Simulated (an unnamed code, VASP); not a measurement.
# Cross-check of ZrS2 between VASP and the unnamed code

One calculation is typed for both programs; each brings its own data sets. How far apart do they land? The structure shown is the start of the unnamed-code relaxation below; VASP solves that cell, so the two are compared at the walk's first step.

Method: plane waves, with VASP 6.6.1 beside it; PBEsol, in the unnamed code.

## (1) The starting structure

The structure is trigonal, space group P-3m1 (No. 164). Conventional cell: a = 3.592 Å, b = 3.592 Å, c = 5.826 Å, α = 90.00°, β = 90.00°, γ = 120.00°. Nearest to Zr lie 6 S at 2.52 Å. S has 3 Zr at 2.52 Å nearest. Farther neighbours and most contacts between anions are not listed.

## (2) the unnamed code: relaxation, PBEsol

The unnamed code runs on its PAW soft_1 files.

The two programs are compared at the cell with which this relaxation starts, whose forces are those of its first step.

input.yaml reads:

```yaml
crystal:
  lattice:
    - [3.5915446526, 0.0, 0.0]
    - [-1.7957723263, 3.110368908, 0.0]
    - [0.0, 0.0, 5.8259878288]
  atoms:
    - { symbol: Zr, position: [0.0, 0.0, 0.0] }
    - { symbol: S, position: [0.6666666667, 0.3333333333, 0.7531456737] }
    - { symbol: S, position: [0.3333333333, 0.6666666667, 0.2468543263] }
kpoints:
  mp_grid: { grid: [9, 9, 6] }
hamiltonian:
  xc: pbesol
  pseudopotentials: { kind: paw, paw: { folder: soft_1 }, xc_functional: pbe }
scf:
  occupations: { method: fixed }
  lower_state_search: "off"
output:
  forces: true
  stress: true
  eigenvalues: true
relax:
  adjacent_minimum: "off"
  f_tol: 0.001
  max_steps: 60
  cell: { stress_tol: 0.01, fix: [volume] }
```

Command:

```bash
$ dft run input.yaml --threads 18 --pin off --max-ram 92160MiB --backend cuda --events-out ev --progress --plain --runs-dir out --max-vram 78GiB
```

Numbers of over 12 decimals in the logs are rounded to 6 here.

The program printed:

```text
Engine: dft, aarch64-unknown-linux-gnu
Pseudopotentials: kind: paw
Pseudopotential: Zr, paw, valence charge 12, recommended cutoff 420 eV (normal), soft_1/Zr.paw
Pseudopotential: S, paw, valence charge 6, recommended cutoff 420 eV (normal), soft_1/S.paw
Functional definition: PBEsol
  exchange = pbesol_x
  correlation = pbesol_c
[...]
Crystal: 3 atoms, lattice volume = 65.082 Å³
Basis set: ecut = 420 eV, 1267 PW (Γ), exchange–correlation on 50×50×80 points (8 copies of the dense FFT grid, shifted against one another)
Bands: 16, of which v1, the nominal top of the filled ones, is band 12 counted from 1 (11 counted from 0)
Symmetry: 12 space group operations
Space group: P-3m1 (ITA 164), of the structure as read, at distance tolerance 4.0e-5 Å
k-points: 62 of 486
Non-local potential: Zr, projectors of the file, l = 0: 3, l = 1: 2, l = 2: 2, l = 3: 1
Non-local potential: S, projectors of the file, l = 0: 2, l = 1: 2, l = 2: 1
PAW form: soft (Blöchl's): semilocal exchange-correlation on the pseudo side does not see the compensation charge
PAW frozen core: Zr, regenerated for the run's functional, and the local potential with it (the file was generated under x = pbe(κ = 0.804, μ = 0.219515), c = pbe(β = 0.066725))
PAW frozen core: S, regenerated for the run's functional, and the local potential with it (the file was generated under x = pbe(κ = 0.804, μ = 0.219515), c = pbe(β = 0.066725))
PAW one-centre angular grid: Zr, 590 points (default); XC on 64 Gauss nodes
PAW one-centre angular grid: S, 110 points (default); XC on 64 Gauss nodes
Initial density: superposition of atomic densities (chi_scale 0.1, normalization cell, long waves kept (reshape's long-wave potential 0.05 eV rms))
Initial wavefunctions: pseudopotential atomic-orbital guess
[...]
Functional: x = pbesol(κ = 0.804, μ = 0.123457), c = pbesol(β = 0.046)
SCF iter   1: F=—  HF=-5904.618051 eV  |F-HF|=—  |Δ(HF+E_count)|=         —  Δρ=5.36e-2  dr2=6.78e0  ethr=3.10e-3  ⟨swp⟩=4.3  Hψ=5098  notcnv=0  defer=117
preconditioner: auto → Resta (q_TF=auto, 2.310 Å⁻¹)  ε∞=6.9  [insulator: Δε(μ)=0.403 eV  Ē_g=7.564 eV  n_scr=22 (ndim 8)  ℏωp=18.4 eV  f_vac=0.000  ε∞_Penn≈6.9]
SCF iter   2: F=—  HF=-5903.378637 eV  |F-HF|=—  |Δ(HF+E_count)|=    1.24e0  Δρ=2.23e-2  dr2=7.93e-1  ethr=3.10e-3  ⟨swp⟩=3.4  Hψ=2273  notcnv=0  defer=106
[...]
SCF iter   8: F=-5903.157058 eV  HF=-5903.157058 eV  |F-HF|=3.13e-8  |Δ(HF+E_count)|=   1.22e-6  Δρ=8.40e-6  dr2=6.93e-8  ethr=4.17e-10  ⟨swp⟩=9.9  Hψ=6859  notcnv=0
SCF 1 converged in 8 iterations: F = -5903.157058 eV  dr2 = 6.93e-8
  greatest PAW one-centre occupation: 0.996 electrons in one spin orbital (limit 2), on the Zr atom at site 0 (counted from 0), in its partial waves of l = 0
relax step   1: F+E_penalty+E_count = -5903.15705817 eV  Δ(F+E_penalty+E_count) = +0.000e0 eV  max|allowed force component| = 3.785e-1 eV/Å  Δτ_max = 0.0000 Å  P = +3.158 GPa  Ω = 65.082 Å³  fix = [volume]  reactions: volume +3.158 GPa  (8 SCF iters, dr2 threshold 1.00e-7 eV, accepted)
[...]
relax step   2: F+E_penalty+E_count = -5903.16437620 eV  Δ(F+E_penalty+E_count) = -7.318e-3 eV  max|allowed force component| = 3.066e-1 eV/Å  Δτ_max = 0.0642 Å  P = -0.828 GPa  Ω = 65.082 Å³  energy of the carried Pulay correction = -3.038e-18 eV  fix = [volume]  reactions: volume -0.828 GPa  (5 SCF iters, dr2 threshold 3.00e-7 eV, accepted)
[...]
relax step   3: F+E_penalty+E_count = -5903.17235236 eV  Δ(F+E_penalty+E_count) = -7.976e-3 eV  max|allowed force component| = 2.956e-3 eV/Å  Δτ_max = 0.0255 Å  P = +0.598 GPa  Ω = 65.082 Å³  energy of the carried Pulay correction = -1.013e-18 eV  fix = [volume]  reactions: volume +0.598 GPa  (5 SCF iters, dr2 threshold 3.00e-7 eV, accepted)
[...]
relax step   4: F+E_penalty+E_count = -5903.17242534 eV  Δ(F+E_penalty+E_count) = -7.298e-5 eV  max|allowed force component| = 1.081e-3 eV/Å  Δτ_max = 0.0013 Å  P = +0.697 GPa  Ω = 65.082 Å³  energy of the carried Pulay correction = -3.038e-18 eV  fix = [volume]  reactions: volume +0.697 GPa  (4 SCF iters, dr2 threshold 3.93e-8 eV, accepted)
[...]
relax step   5: F+E_penalty+E_count = -5903.17242571 eV  Δ(F+E_penalty+E_count) = -3.702e-7 eV  max|allowed force component| = 1.582e-5 eV/Å  Δτ_max = 0.0001 Å  P = +0.687 GPa  Ω = 65.082 Å³  fix = [volume]  reactions: volume +0.687 GPa  (5 SCF iters, dr2 threshold 7.30e-11 eV, accepted)
[...]
relax step   6: F+E_penalty+E_count = -5903.17243038 eV  Δ(F+E_penalty+E_count) = -4.677e-6 eV  max|allowed force component| = 5.851e-5 eV/Å  Δτ_max = 0.0000 Å  P = +0.687 GPa  Ω = 65.082 Å³  fix = [volume]  reactions: volume +0.687 GPa  stress off target by 6.89e-4 GPa on what of the cell is left free  SCF on the basis re-selected at this cell (its energy is not comparable with the rows above)  (8 SCF iters)
basis re-selected at this cell: Δ(F+E_penalty+E_count) = -4.677e-6 eV, ΔP = -0.000 GPa vs the last step (what re-selecting the basis moved, of the pressure what is left beyond the Pulay correction that the steps carried, after the strain that the cell walked since its last selection, with what the two solves' SCF thresholds leave and, on support functions, any second-order correction that the steps lacked; it is no m [...]
SCF converged after 8 iterations
Free energy (F): -5903.172430 eV
Harris-Foulkes:  -5903.172430 eV  (|F-HF|=9.09e-13)
Internal energy: -5903.172430 eV  (E = F + TS)
E sigma→0 (E₀):  -5903.172430 eV
Fermi energy:    7.717391 eV
--- Per-component energies (eV) ---
  E_band       = -152.633738
  E_kinetic    = 527.506254
  E_local      = -1224.677649  (includes V_loc(G=0)·N_el)
  E_nonlocal   = 143.850996
  E_hartree    = 431.751271
  E_xc         = -330.519781
  E_vxc        = -348.574195  (∫ρ·V_xc dr)
  E_paw        = -4093.945142  (= ΣΔE_a)
  E_vpaw       = -114.241665  (= ΣTr[D̂ρ^β])
  E_aug_tail   = -0.000024  (compensation charges beyond the density's cutoff)
  E_ewald      = -1357.427974
  E_core_change = 0.289620  (= ΣΔE_core)
  E_smearing   = -0.000000  (= −TS)
  E_closure    = 0.000000  (closes the sum)
  Σ components = -5903.172430   (vs F -5903.172430, Δ=0.00e0)
--- Forces (eV/Å), atoms counted from 1 ---
  atom   1  Zr     0.00000000     0.00000000     0.00000000
  atom   2  S      0.00000000     0.00000000     0.00005851
  atom   3  S      0.00000000     0.00000000    -0.00005851
  max |Σ_I F_I| component: 1.26e-29 eV/Å
--- Stress (GPa, compression-positive) ---
        0.687437       0.000000       0.000000
        0.000000       0.687437      -0.000000
        0.000000      -0.000000       0.686403
  P = ⅓ Tr σ = 0.6871 GPa (6.871 kbar)
--- Band table (eV; the first three rows and the last of 62) ---
  k-point 0: bands = [... 8 lower, 4.7585, 7.5485, 7.5485, 7.7174, 9.1360, 9.1360, 9.8289, 12.4689]
  k-point 1: bands = [... 8 lower, 4.7718, 7.1976, 7.4992, 7.4992, 9.1237, 9.1237, 10.0229, 12.5905]
  k-point 2: bands = [... 8 lower, 4.7993, 6.2077, 7.4032, 7.4032, 9.0985, 9.0985, 10.2220, 12.8494]
  k-point 61: bands = [... 8 lower, 4.4594, 5.3909, 5.7310, 5.7310, 9.9733, 10.4134, 10.4134, 13.3887]
--- Relaxed structure (5 steps of the walk, 5 accepted, 1 SCFs on fresh bases) ---
  F+E_penalty+E_count = -5903.17243038 eV   max|allowed force component| = 5.851e-5 eV/Å   (the final SCF, on the basis selected at the relaxed cell)
  cell:  # Å, volume = 65.0823 Å³
    - [3.614975, 0, 0]
    - [-1.807487, 3.130660, 0]
    - [0, 0, 5.750711]
  atoms:
    - { symbol: Zr, position: [0, 0, 7.940162947824601e-19] }
    - { symbol: S, position: [0.666667, 0.333333, 0.746690] }
    - { symbol: S, position: [0.333333, 0.666667, 0.253310] }
```

The job ended after 3.7 s (1 × NVIDIA GB200 (shared by up to 2 runs) with 18 threads of Arm Neoverse V2, shared host; peak memory 1.1 GiB).

In the SCF lines HF is the Harris–Foulkes energy and dr2 the Hartree energy of the density residual, in eV; the loop may stop once dr2 is under the threshold and the program's other checks hold. Hψ counts applications of the Hamiltonian.

## (3) VASP: single point, PBEsol, start cell, pair 1

The same cell, functional and mesh now go to VASP, with its own data sets.

Lines of VASP's logs that name or quote its potential files are left out.

INCAR reads:

```
SYSTEM = ZrS2
PREC = Accurate
ENCUT = 400
EDIFF = 1E-06
NELM = 120
ISMEAR = 0
SIGMA = 0.01
LREAL = .FALSE.
ALGO = Normal
GGA = PS
NBANDS = 18
LASPH = .TRUE.
LORBIT = 11
LWAVE = .FALSE.
LCHARG = .FALSE.
ISIF = 2
GGA_COMPAT = .FALSE.
EFERMI = MIDGAP
KPAR = 2
```

POSCAR reads:

```
ZrS2
1.0
    3.5915450000      0.0000000000      0.0000000000
   -1.7957720000      3.1103690000      0.0000000000
    0.0000000000      0.0000000000      5.8259880000
Zr S
1 2
Direct
    0.0000000000      0.0000000000      0.0000000000
    0.6666665346      0.3333334405      0.7531457325
    0.3333331869      0.6666665595      0.2468542675
```

KPOINTS reads:

```
Automatic mesh
0
Gamma
9 9 6
0 0 0
```

Potentials, in the order of the species: Zr_sv and S (PBE family, release 64).

Command:

```bash
$ mpirun -np 2 vasp_std
```

The program printed:

```text
[banner, memory and clock lines left out]
running    2 mpi-ranks, on    1 nodes
 distrk:  each k-point on    1 cores,    2 groups
 distr:  one band on    1 cores,    1 groups

 POSCAR found type information on POSCAR ZrS
 POSCAR found :  2 types and       3 ions
|                                                                             |
|               ----> ADVICE to this user running VASP <----                  |
|                                                                             |
|     You enforced a specific xc type in the INCAR file but a different       |
|     [... a line on the potential file left out ...]
|     I HOPE YOU KNOW WHAT YOU ARE DOING!                                     |
|                                                                             |

 LDA part: xc-table for (Slater+PW92), standard interpolation
 POSCAR, INCAR and KPOINTS ok, starting setup
 FFT: planning ... GRIDC
 FFT: planning ... GRID_SOFT
 FFT: planning ... GRID
 WAVECAR not read
 entering main loop
       N       E                     dE             d eps       ncg     rms          rms(c)
DAV:   1     0.141081770357E+03    0.14108E+03   -0.10588E+04  2232   0.102E+03
DAV:   2    -0.164738312474E+02   -0.15756E+03   -0.15462E+03  2880   0.266E+02
DAV:   3    -0.242395959750E+02   -0.77658E+01   -0.77369E+01  3702   0.537E+01
DAV:   4    -0.243816806420E+02   -0.14208E+00   -0.14197E+00  3124   0.676E+00
DAV:   5    -0.243862930894E+02   -0.46124E-02   -0.46116E-02  3436   0.913E-01    0.183E+01
DAV:   6    -0.226189536479E+02    0.17673E+01   -0.55057E+00  2574   0.137E+01    0.854E+00
DAV:   7    -0.225374289469E+02    0.81525E-01   -0.60431E-01  3324   0.426E+00    0.363E+00
DAV:   8    -0.225389261081E+02   -0.14972E-02   -0.69820E-02  2838   0.163E+00    0.838E-01
DAV:   9    -0.225380183090E+02    0.90780E-03   -0.84013E-03  2720   0.614E-01    0.434E-01
DAV:  10    -0.225381449296E+02   -0.12662E-03   -0.19520E-03  2922   0.312E-01    0.214E-01
DAV:  11    -0.225380905888E+02    0.54341E-04   -0.17387E-04  2812   0.953E-02    0.454E-02
DAV:  12    -0.225381029301E+02   -0.12341E-04   -0.57031E-05  2612   0.468E-02    0.269E-02
DAV:  13    -0.225381015804E+02    0.13497E-05   -0.52580E-06  2810   0.128E-02    0.885E-03
DAV:  14    -0.225381015702E+02    0.10169E-07   -0.77859E-07  1752   0.485E-03
   1 F= -.22538102E+02 E0= -.22538102E+02  d E =0.000000E+00
```

From OUTCAR (step 3):

```text
ion  position               nearest neighbor table
   1  0.000  0.000  0.000-   3 2.52   2 2.52   3 2.52   2 2.52   2 2.52   3 2.52
   2  0.667  0.333  0.753-   1 2.52   1 2.52   1 2.52
   3  0.333  0.667  0.247-   1 2.52   1 2.52   1 2.52

  LATTYP: Found a hexagonal cell.
 ALAT       =     3.5915450000
 C/A-ratio  =     1.6221397755

 Subroutine GETGRP returns: Found 12 space group operations
 (whereof 12 operations were pure point group operations)

The static configuration has the point symmetry D_3d.

 Found     62 irreducible k-points:

   k-points           NKPTS =     62   k-points in BZ     NKDIM =     62   number of bands    NBANDS=     18

   dimension x,y,z NGX =    24 NGY =   24 NGZ =   40
   dimension x,y,z NGXF=    48 NGYF=   48 NGZF=   80

   ENCUT  =  400.0 eV  29.40 Ry    5.42 a.u.   5.86  5.86  9.50*2*pi/ulx,y,z

   NELECT =      24.0000    total number of electrons

 k-points in reciprocal lattice and weights: Automatic mesh
   0.00000000  0.00000000  0.00000000       0.002
   0.11111111 -0.00000000  0.00000000       0.012
   0.22222222  0.00000000  0.00000000       0.012
   0.33333333  0.00000000  0.00000000       0.012
   0.44444444  0.00000000  0.00000000       0.012
   0.11111111  0.11111111  0.00000000       0.012
   0.22222222  0.11111111  0.00000000       0.025
   0.33333333  0.11111111  0.00000000       0.025
   0.44444444  0.11111111  0.00000000       0.012
[...]
0.33333333  0.22222222  0.50000000       0.025
   0.33333333  0.33333333  0.50000000       0.004

 average (electrostatic) potential at core
       1 -78.3572       2 -85.5061       3 -85.5061

 E-fermi :   5.4458

 k-point     1 :       0.0000    0.0000    0.0000
  band No.  band energies     occupation
    ...
      8       2.1221      2.00000
      9       2.1221      2.00000
     10       4.9946      2.00000
     11       4.9946      2.00000
     12       5.0308      2.00000
     13       6.5884      0.00000
     14       6.5884      0.00000
     15       7.3321      0.00000
     16      10.1222      0.00000
     17      10.1222      0.00000
    ...

 k-point     2 :       0.1111   -0.0000    0.0000
  band No.  band energies     occupation
    ...
      8       1.9759      2.00000
      9       2.2066      2.00000
     10       4.1347      2.00000
     11       4.6122      2.00000
     12       5.0574      2.00000
     13       6.6742      0.00000
     14       7.0305      0.00000
     15       7.4875      0.00000
     16       9.7416      0.00000
     17      10.0936      0.00000
    ...

 k-point     3 :       0.2222    0.0000    0.0000
  band No.  band energies     occupation
    ...
      8       1.7835      2.00000
      9       2.3842      2.00000
     10       2.7038      2.00000
     11       4.0834      2.00000
     12       4.7207      2.00000
     13       6.4692      0.00000
     14       7.6831      0.00000
     15       7.9338      0.00000
     16       9.9852      0.00000
     17      10.2358      0.00000
    ...

  Total        1.3485351      1.3485349      1.1658359      0.0000002      0.0000000      0.0000000
  in kB       33.1978551     33.1978507     28.7002183      0.0000053      0.0000000      0.0000000
  external PRESSURE =      31.6986414 kB  Pullay stress =       0.0000000 kB

  energy-cutoff  :      400.00
  volume of cell :       65.08
      direct lattice vectors                 reciprocal lattice vectors
     3.591545000  0.000000000  0.000000000     0.278431706  0.160752586  0.000000000
    -1.795772000  3.110369000  0.000000000     0.000000000  0.321505262  0.000000000
     0.000000000  0.000000000  5.825988000     0.000000000  0.000000000  0.171644706

 POSITION                                       TOTAL-FORCE (eV/Angst)
 -----------------------------------------------------------------------------------
      0.00000      0.00000      0.00000        -0.000000      0.000000      0.000000
      1.79577      1.03679      4.38782        -0.000000      0.000000     -0.396254
     -0.00000      2.07358      1.43817         0.000000     -0.000000      0.396254
 -----------------------------------------------------------------------------------
    total drift:                                0.000508     -0.000000     -0.000000

  FREE ENERGIE OF THE ION-ELECTRON SYSTEM (eV)
  ---------------------------------------------------
  free  energy   TOTEN  =       -22.5381015702 eV

  energy  without entropy=      -22.5381015702  energy(sigma->0) =      -22.53810157

 total charge
# of ion       s       p       d       tot
------------------------------------------
    1        2.182   6.032   1.518   9.732
    2        1.341   2.406   0.000   3.747
    3        1.341   2.406   0.000   3.747
--------------------------------------------------
tot          4.863  10.844   1.518  17.225

[... 3 further parts left out ...]
```

The run ends at a pressure of 3.17 GPa, with forces up to 0.40 eV/Å.

## (4) Comparison

Known differences besides the potentials themselves: fixed occupations in the unnamed code, narrow Gaussian smearing in VASP; the cutoff is 420 eV in the unnamed code and 400 eV in VASP; the unnamed code makes its cores anew for this functional, VASP keeps those of its PBE data sets. Total energies have different zeros and are not compared.

Forces (eV/Å; atoms numbered as in POSCAR):

```tsv
atom	unnamed code x, y, z	VASP x, y, z
Zr1	0.000, 0.000, 0.000	0.000, 0.000, 0.000
S2	0.000, 0.000, -0.379	0.000, 0.000, -0.396
S3	0.000, 0.000, 0.379	0.000, 0.000, 0.396
```

The forces differ by 8.3 meV/Å r.m.s., which is 4.5 % of the r.m.s. force of 0.187 eV/Å (both taken over all components).

## (5) the unnamed code: relaxation, PBEsol

The two programs are compared at the cell with which this relaxation starts, whose forces are those of its first step. The cell compared in this pair holds 69.11 Å³, against 65.08 Å³ for the pair before.

The structure compared here is the start of the unnamed-code relaxation; VASP solves that cell, so the two are compared at the walk's first step.

input.yaml: that of step 2 with these lines changed.

```diff
@@ -2,5 +2,5 @@
   lattice:
-    - [3.5915446526, 0.0, 0.0]
-    - [-1.7957723263, 3.110368908, 0.0]
-    - [0.0, 0.0, 5.8259878288]
+    - [3.6641206639, 0.0, 0.0]
+    - [-1.832060332, 3.1732215775, 0.0]
+    - [0.0, 0.0, 5.9437162714]
   atoms:
```

Command:

```bash
$ dft run input.yaml --threads 18 --pin off --max-ram 92160MiB --backend cuda --events-out ev --progress --plain --runs-dir out --max-vram 78GiB
```

The program printed:

```text
[...]
Crystal: 3 atoms, lattice volume = 69.108 Å³
Basis set: ecut = 420 eV, 1327 PW (Γ), exchange–correlation on 50×50×80 points (8 copies of the dense FFT grid, shifted against one another)
Bands: 16, of which v1, the nominal top of the filled ones, is band 12 counted from 1 (11 counted from 0)
Symmetry: 12 space group operations
[...]
cell:  # Å, volume = 69.1080 Å³
    - [3.636465, 2.864953813792269e-11, -5.156307177608072e-19]
    - [-1.818233, 3.149271, 2.5781535888323595e-18]
    - [-8.364251531053453e-19, 4.3461925855896454e-18, 6.034464]
  atoms:
    - { symbol: Zr, position: [0, 0, -1.1674335696836381e-18] }
    - { symbol: S, position: [0.666667, 0.333333, 0.759704] }
    - { symbol: S, position: [0.333333, 0.666667, 0.240296] }
[key lines of the parts left out:]
SCF converged after 10 iterations
Free energy (F): -5903.173848 eV
Fermi energy:    6.699280 eV
P = ⅓ Tr σ = -0.3703 GPa (-3.703 kbar)
```

Run time: 3.9 s. Hardware: 1 × NVIDIA GB200 (shared by up to 2 runs) with 18 threads of Arm Neoverse V2, shared host; peak memory 1.1 GiB.

(Continued in part 2 of 2.)

[Lines on the potential files, build, host, timing and source positions are cut from VASP's logs without a mark.]

[Logs are printed without paths, hosts, clocks, repeated set-up lines and the standing remarks that a program may print on its own settings, such as how far it seeks lower states.]

[Hosts, paths, dates, database ids (printed as entryN), source tags and the programs' standing remarks are cut or masked in the printed files.]

[VASP runs that did not converge can be left out without a line of their own.]
